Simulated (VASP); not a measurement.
# Zn3CdSe4 (P3m1) in VASP: single point with PBE

Aim: the single point of Zn3CdSe4 with PBE.

Everything below comes from runs of VASP 6.6.1. Logs are shortened: lines on timing, memory, paths and dates and some standing lists are left out, and cuts for length are marked.

**1. The cell of the first run**

Symmetry: P3m1, No. 156, trigonal system. The conventional cell has a = 4.121 Å, b = 4.121 Å, c = 13.624 Å, α = 90.00°, β = 90.00°, γ = 120.00°. Within 3.3 Å of Zn (site symmetry 3m) lie 4 Se at 2.49 to 2.51 Å. Zn (site symmetry 3m) has 4 Se at 2.49 to 2.51 Å within 3.3 Å. Zn (site symmetry 3m) has 4 Se at 2.48 to 2.51 Å within 3.3 Å. Cd (site symmetry 3m) has 4 Se at 2.62 to 2.67 Å within 3.5 Å. Se (site symmetry 3m) has 3 Zn at 2.51 Å and 1 Cd at 2.67 Å within 3.3 Å. Within 3.3 Å of Se (site symmetry 3m) lie 4 Zn at 2.49 to 2.51 Å. Within 3.3 Å of Se (site symmetry 3m) lie 1 Zn at 2.48 Å and 3 Cd at 2.62 Å. Se (site symmetry 3m) has 4 Zn at 2.49 to 2.51 Å within 3.3 Å.

**2. Single point, PBE**

Input file POSCAR:

```
Zn3CdSe4
1.0
    4.1205241976      0.0000000000      0.0000000000
   -2.0602620988      3.5684786321      0.0000000000
    0.0000000000      0.0000000000     13.6239827069
Zn Cd Se
3 1 4
Direct
    0.6666666667      0.3333333333      0.7503577439
    0.3333333333      0.6666666667      0.5087839222
    0.3333333333      0.6666666667      0.9913157982
    0.6666666667      0.3333333333      0.2539205132
    0.6666666667      0.3333333333      0.4497794198
    0.6666666667      0.3333333333      0.9329648030
    0.3333333333      0.6666666667      0.1732289849
    0.3333333333      0.6666666667      0.6913688150
```

Input file INCAR.step1:

```
PREC     = Accurate       # precision mode
ENCUT    = 400            # plane-wave cutoff, eV
EDIFF    = 1E-6           # SCF threshold, eV
ISMEAR   = 0              # smearing method
SIGMA    = 0.02           # smearing width, eV
LREAL    = False          # projectors in reciprocal space
LASPH    = True           # aspherical terms in the spheres
NELM     = 120            # most SCF steps
ALGO     = Normal         # electronic algorithm
ISIF     = 2              # what is computed and relaxed
LWAVE    = False          # write WAVECAR
LCHARG   = True           # write CHGCAR
GGA      = PE             # functional
NBANDS   = 46             # bands
GGA_COMPAT= False        
NEDOS    = 2001           # points of the DOS
LORBIT   = 11             # projections on sites
```

Input file KPOINTS.step1:

```
regular mesh
0
Gamma
  12 12 2
```

Input file INCAR.step2:

```
PREC     = Accurate       # precision mode
ENCUT    = 400            # plane-wave cutoff, eV
EDIFF    = 1E-6           # SCF threshold, eV
ISMEAR   = -5             # smearing method
SIGMA    = 0.02           # smearing width, eV
LREAL    = False          # projectors in reciprocal space
LASPH    = True           # aspherical terms in the spheres
NELM     = 120            # most SCF steps
ALGO     = Normal         # electronic algorithm
ISIF     = 2              # what is computed and relaxed
LWAVE    = False          # write WAVECAR
LCHARG   = False          # write CHGCAR
GGA      = PE             # functional
LORBIT   = 11             # projections on sites
NBANDS   = 46             # bands
NEDOS    = 2001           # points of the DOS
ICHARG   = 11             # starting density
GGA_COMPAT= False
```

Input file KPOINTS.step2:

```
regular mesh
0
Gamma
  18 18 3
```

Potentials or basis: VASP PAW PBE potentials, release 64 (Zn, Cd, Se).

The run is started by

```sh
$ cat potpaw_PBE.64/Zn/POTCAR potpaw_PBE.64/Cd/POTCAR potpaw_PBE.64/Se/POTCAR > POTCAR
$ cp INCAR.step1 INCAR
$ cp KPOINTS.step1 KPOINTS
$ mpirun -np 1 vasp_std > vasp.out
$ cp INCAR.step2 INCAR
$ cp KPOINTS.step2 KPOINTS
$ mpirun -np 1 vasp_std > vasp.out
```

OUTCAR:

```text
PREC = Accurate
   ENCUT = 400
   EDIFF = 1E-6
   ISMEAR = -5
   LREAL = False
   LASPH = True
   NELM = 120
   ISIF = 2
   GGA = PE
   LORBIT = 11
   ICHARG = 11

 ion  position               nearest neighbor table
   1  0.667  0.333  0.750-   6 2.49   8 2.51   8 2.51   8 2.51
   2  0.333  0.667  0.509-   8 2.49   5 2.51   5 2.51   5 2.51
   3  0.333  0.667  0.991-   7 2.48   6 2.51   6 2.51   6 2.51
   4  0.667  0.333  0.254-   7 2.62   7 2.62   7 2.62   5 2.67
   5  0.667  0.333  0.450-   2 2.51   2 2.51   2 2.51   4 2.67
   6  0.667  0.333  0.933-   1 2.49   3 2.51   3 2.51   3 2.51
   7  0.333  0.667  0.173-   3 2.48   4 2.62   4 2.62   4 2.62
   8  0.333  0.667  0.691-   2 2.49   1 2.51   1 2.51   1 2.51

  LATTYP: Found a hexagonal cell.
 ALAT       =     4.1205241976
 C/A-ratio  =     3.3063712415

  Lattice vectors:

 A1 = (   4.1205241976,   0.0000000000,   0.0000000000)
 A2 = (  -2.0602620988,   3.5684786321,   0.0000000000)
 A3 = (   0.0000000000,   0.0000000000,  13.6239827069)

Analysis of symmetry for initial positions (statically):
=====================================================================
 Subroutine PRICEL returns:
 Original cell was already a primitive cell.

 Routine SETGRP: Setting up the symmetry group for a
 hexagonal supercell.

 Subroutine GETGRP returns: Found  6 space group operations
 (whereof  6 operations were pure point group operations)
 out of a pool of 24 trial point group operations.

The static configuration has the point symmetry C_3v.

Analysis of symmetry for dynamics (positions and initial velocities):
=====================================================================
 Subroutine PRICEL returns:
 Original cell was already a primitive cell.

 Routine SETGRP: Setting up the symmetry group for a
 hexagonal supercell.

 Subroutine GETGRP returns: Found  6 space group operations
 (whereof  6 operations were pure point group operations)
 out of a pool of 24 trial point group operations.

The dynamic configuration has the point symmetry C_3v.

 Subroutine INISYM returns: Found  6 space group operations
 (whereof  6 operations are pure point group operations),
 and found     1 'primitive' translations

----------------------------------------------------------------------------------------

                                     Primitive cell

  volume of cell :     200.3271

  direct lattice vectors                    reciprocal lattice vectors
     4.120524198  0.000000000  0.000000000     0.242687569  0.140115733  0.000000000
    -2.060262099  3.568478632  0.000000000     0.000000000  0.280231466  0.000000000
     0.000000000  0.000000000 13.623982707     0.000000000  0.000000000  0.073399976

  length of vectors
     4.120524198  4.120524198 13.623982707     0.280231466  0.280231466  0.073399976

  position of ions in fractional coordinates (direct lattice)
     0.666666667  0.333333333  0.750357744
     0.333333333  0.666666667  0.508783922
     0.333333333  0.666666667  0.991315798
     0.666666667  0.333333333  0.253920513
     0.666666667  0.333333333  0.449779420
     0.666666667  0.333333333  0.932964803
     0.333333333  0.666666667  0.173228985
     0.333333333  0.666666667  0.691368815

  ion indices of the primitive-cell ions
   primitive index   ion index
                 1           1
                 2           2
                 3           3
                 4           4
                 5           5
                 6           6
                 7           7
                 8           8

----------------------------------------------------------------------------------------

 KPOINTS: regular mesh

Automatic generation of k-mesh.
 Grid dimensions read from file:
 generate k-points for:   18   18    3

 Generating k-lattice:

  Cartesian coordinates                     Fractional coordinates (reciprocal lattice)
     0.013482643  0.007784207  0.000000000     0.055555556  0.000000000  0.000000000
     0.000000000  0.015568415  0.000000000     0.000000000  0.055555556  0.000000000
     0.000000000  0.000000000  0.024466659     0.000000000  0.000000000  0.333333333

  Length of vectors
     0.015568415  0.015568415  0.024466659

  Shift w.r.t. Gamma in fractional coordinates (k-lattice)
     0.000000000  0.000000000  0.000000000

 TETIRR: Found   1374 inequivalent tetrahedra from     5832

 Subroutine IBZKPT returns following result:
 ===========================================

 Found    101 irreducible k-points:

 Following reciprocal coordinates:
            Coordinates               Weight
  0.000000  0.000000  0.000000      1.000000
  0.055556  0.000000  0.000000      6.000000
  0.111111  0.000000  0.000000      6.000000
  0.166667  0.000000  0.000000      6.000000
  0.222222  0.000000  0.000000      6.000000
  0.277778 -0.000000  0.000000      6.000000
[... 16 lines left out ...]
  0.333333  0.111111  0.000000     12.000000
  0.388889  0.111111  0.000000     12.000000
 [... further k-points ...]
   k-points           NKPTS =    101   k-points in BZ     NKDIM =    101   number of bands    NBANDS=     46
   number of dos      NEDOS =   2001   number of ions     NIONS =      8
   total plane-waves  NPLWV =  70560
   dimension x,y,z NGX =    28 NGY =   28 NGZ =   90
   dimension x,y,z NGXF=    56 NGYF=   56 NGZF=  180
   ions per type =               3   1   4
   NGX,Y,Z   is equivalent  to a cutoff of  11.30, 11.30, 10.98 a.u.
   NGXF,Y,Z  is equivalent  to a cutoff of  22.59, 22.59, 21.96 a.u.
 SYSTEM =  unknown system
   PREC   = accura    normal or accurate (medium, high low for compatibility)
   ISTART =      0    job   : 0-new  1-cont  2-samecut
   ICHARG =     11    charge: 1-file 2-atom 10-const
   ISPIN  =      1    spin polarized calculation?
   LNONCOLLINEAR =      F non collinear calculations
   LSORBIT =      F    spin-orbit coupling
   LASPH  =      T    aspherical Exc in radial PAW
   ENCUT  =  400.0 eV  29.40 Ry    5.42 a.u.   6.72  6.72 22.22*2*pi/ulx,y,z
   NELM   =    120;   NELMIN=  2; NELMDL=  0     # of ELM steps
   EDIFF  = 0.1E-05   stopping-criterion for ELM
   LREAL  =      F    real-space projection
   EDIFFG = 0.1E-04   stopping-criterion for IOM
   NSW    =      0    number of steps for IOM
   IBRION =     -1    ionic relax: 0-MD 1-quasi-New 2-CG
   NFREE  =      0    steps in history (QN), initial steepest desc. (CG)
   ISIF   =      2    stress and relaxation
   ISYM   =      2    0-nonsym 1-usesym 2-fastsym
   POTIM  = 0.5000    time-step for ionic-motion
   TEBEG  =    0.0;   TEEND  =   0.0 temperature during run
   PSTRESS=    0.0 pullay stress
   NELECT =      72.0000    total number of electrons
   NUPDOWN=      -1.0000    fix difference up-down
   EMIN   =  10.00;   EMAX   =-10.00  energy-range for DOS
   EFERMI =   0.00;   METHOD = LEGACY
   ISMEAR =    -5;   SIGMA  =   0.02  broadening in eV -4-tet -1-fermi 0-gaus
   EFERMI_NEDOS =   21; number of points for ismear=-14 and -15
   IALGO  =     38    algorithm
   IMIX   =      4    mixing-type and parameters
     AMIX     =   0.40;   BMIX     =  1.00
     AMIX_MAG =   1.60;   BMIX_MAG =  1.00
  volume/ion in A,a.u.               =      25.04       168.98
  Fermi-wavevector in a.u.,A,eV,Ry     =   1.163963  2.199571 18.433302  1.354809
  Thomas-Fermi vector in A             =   2.300506
   LORBIT       =     11    0 simple, 1 ext, 2 COOP (PROOUT), +10 PAW based schemes
   GGA     = PE    functional components
   LHFCALC =     F    Hartree Fock is set to
   AEXX    =    0.0000 exact exchange contribution
   IVDW    =     0    specifies the selected vdW correction
   LEPSILON=     F    determine dielectric tensor
   LRPA    =     F    only Hartree local field effects (RPA)
 non-spin polarized calculation
 Fermi weights with tetrahedron method with Bloechl corrections
  energy-cutoff  :      400.00
  volume of cell :      200.33
 maximum number of plane-waves:      3674
 NGX is ok and might be reduce to    28

 number of electron      72.0000022 magnetization

 Free energy of the ion-electron system (eV)
  ---------------------------------------------------
  ext. energy  EPLUGINS =         0.00000000
  ---------------------------------------------------
  free energy    TOTEN  =       -23.41350926 eV

  energy without entropy =      -23.41350926  energy(sigma->0) =      -23.41350926

 E-fermi :   1.2775     XC(G=0):  -9.0259

 val. band max:        1.2706073797   @ k =   0.0000   0.0000   0.0000
 cond. band min:       2.0422801645   @ k =   0.0000   0.0000   0.0000
 fundamental gap:      0.7716727848
 Fermi energy:         1.2775171683

 k-point     1 :       0.0000    0.0000    0.0000
  band No.  band energies     occupation
      1     -11.7794      2.00000
      2     -11.5154      2.00000
      3     -11.3450      2.00000
      4     -11.0646      2.00000
      5      -6.6638      2.00000
      6      -6.6638      2.00000
[... 38 lines left out ...]
     45       7.1965      0.00000
     46       7.3077      0.00000

 k-point     2 :       0.0556    0.0000    0.0000
  band No.  band energies     occupation
      1     -11.7642      2.00000
      2     -11.5027      2.00000
      3     -11.3341      2.00000
      4     -11.0573      2.00000
      5      -6.6594      2.00000
      6      -6.6578      2.00000
[... 1070 lines left out ...]
 k-point    24 :       0.3889    0.1111    0.0000
  band No.  band energies     occupation
      1     -11.1499      2.00000
      2     -11.0440      2.00000
      3     -10.9802      2.00000
      4     -10.8765      2.00000
      5      -6.5730      2.00000
      6      -6.5075      2.00000
[... 38 lines left out ...]
     45       7.5686      0.00000
     46       8.3068      0.00000

 [... further k-points ...]

------------------------ aborting loop because EDIFF is reached ----------------------------------------

  FORCE on cell =-STRESS in cart. coord.  units (eV):
  Direction    XX          YY          ZZ          XY          YZ          ZX
  --------------------------------------------------------------------------------------
  -------------------------------------------------------------------------------------
  Total       -0.0295346     -0.0295346     -0.0249851      0.0000000     -0.0000000      0.0000000
  in kB       -0.2362118     -0.2362118     -0.1998264      0.0000000     -0.0000000      0.0000000
  external PRESSURE =      -0.2240833 kB  Pullay stress =       0.0000000 kB

 VOLUME and BASIS-vectors are now :
 -----------------------------------------------------------------------------
  energy-cutoff  :      400.00
  volume of cell :      200.33
      direct lattice vectors                 reciprocal lattice vectors
     4.120524198  0.000000000  0.000000000     0.242687569  0.140115733  0.000000000
    -2.060262099  3.568478632  0.000000000     0.000000000  0.280231466  0.000000000
     0.000000000  0.000000000 13.623982707     0.000000000  0.000000000  0.073399976

 POSITION                                       TOTAL-FORCE (eV/Angst)
 -----------------------------------------------------------------------------------
      2.06026      1.18949     10.22286         0.000000      0.000000     -0.001067
     -0.00000      2.37899      6.93166        -0.000000      0.000000     -0.004665
     -0.00000      2.37899     13.50567         0.000000     -0.000000     -0.000770
      2.06026      1.18949      3.45941        -0.000000      0.000000      0.012374
      2.06026      1.18949      6.12779        -0.000000     -0.000000      0.010378
      2.06026      1.18949     12.71070        -0.000000     -0.000000      0.000370
     -0.00000      2.37899      2.36007        -0.000000     -0.000000     -0.020699
     -0.00000      2.37899      9.41920        -0.000000      0.000000      0.004077
 -----------------------------------------------------------------------------------
    total drift:                                0.004062     -0.002346     -0.000739

  FREE ENERGIE OF THE ION-ELECTRON SYSTEM (eV)
  ---------------------------------------------------
  free  energy   TOTEN  =       -23.4135092606 eV

  energy  without entropy=      -23.4135092606  energy(sigma->0) =      -23.41350926

 total charge

# of ion       s       p       d       tot
------------------------------------------
    1        0.520   0.400   9.781  10.701
    2        0.521   0.400   9.781  10.701
    3        0.520   0.399   9.781  10.700
    4        0.447   0.320   9.550  10.317
    5        1.440   2.387   0.024   3.851
    6        1.439   2.396   0.025   3.860
    7        1.443   2.411   0.024   3.878
    8        1.439   2.396   0.025   3.861
--------------------------------------------------
tot          7.769  11.109  38.991  57.870
```

It took 18 min on 1 thread of AMD EPYC 7R13, shared host; peak memory 0.63 GiB.

What came out:

```
Valence electrons inside the program's atomic spheres : Zn 10.70; Cd 10.32; Se 3.85, 3.86, 3.88 (each value once)
```
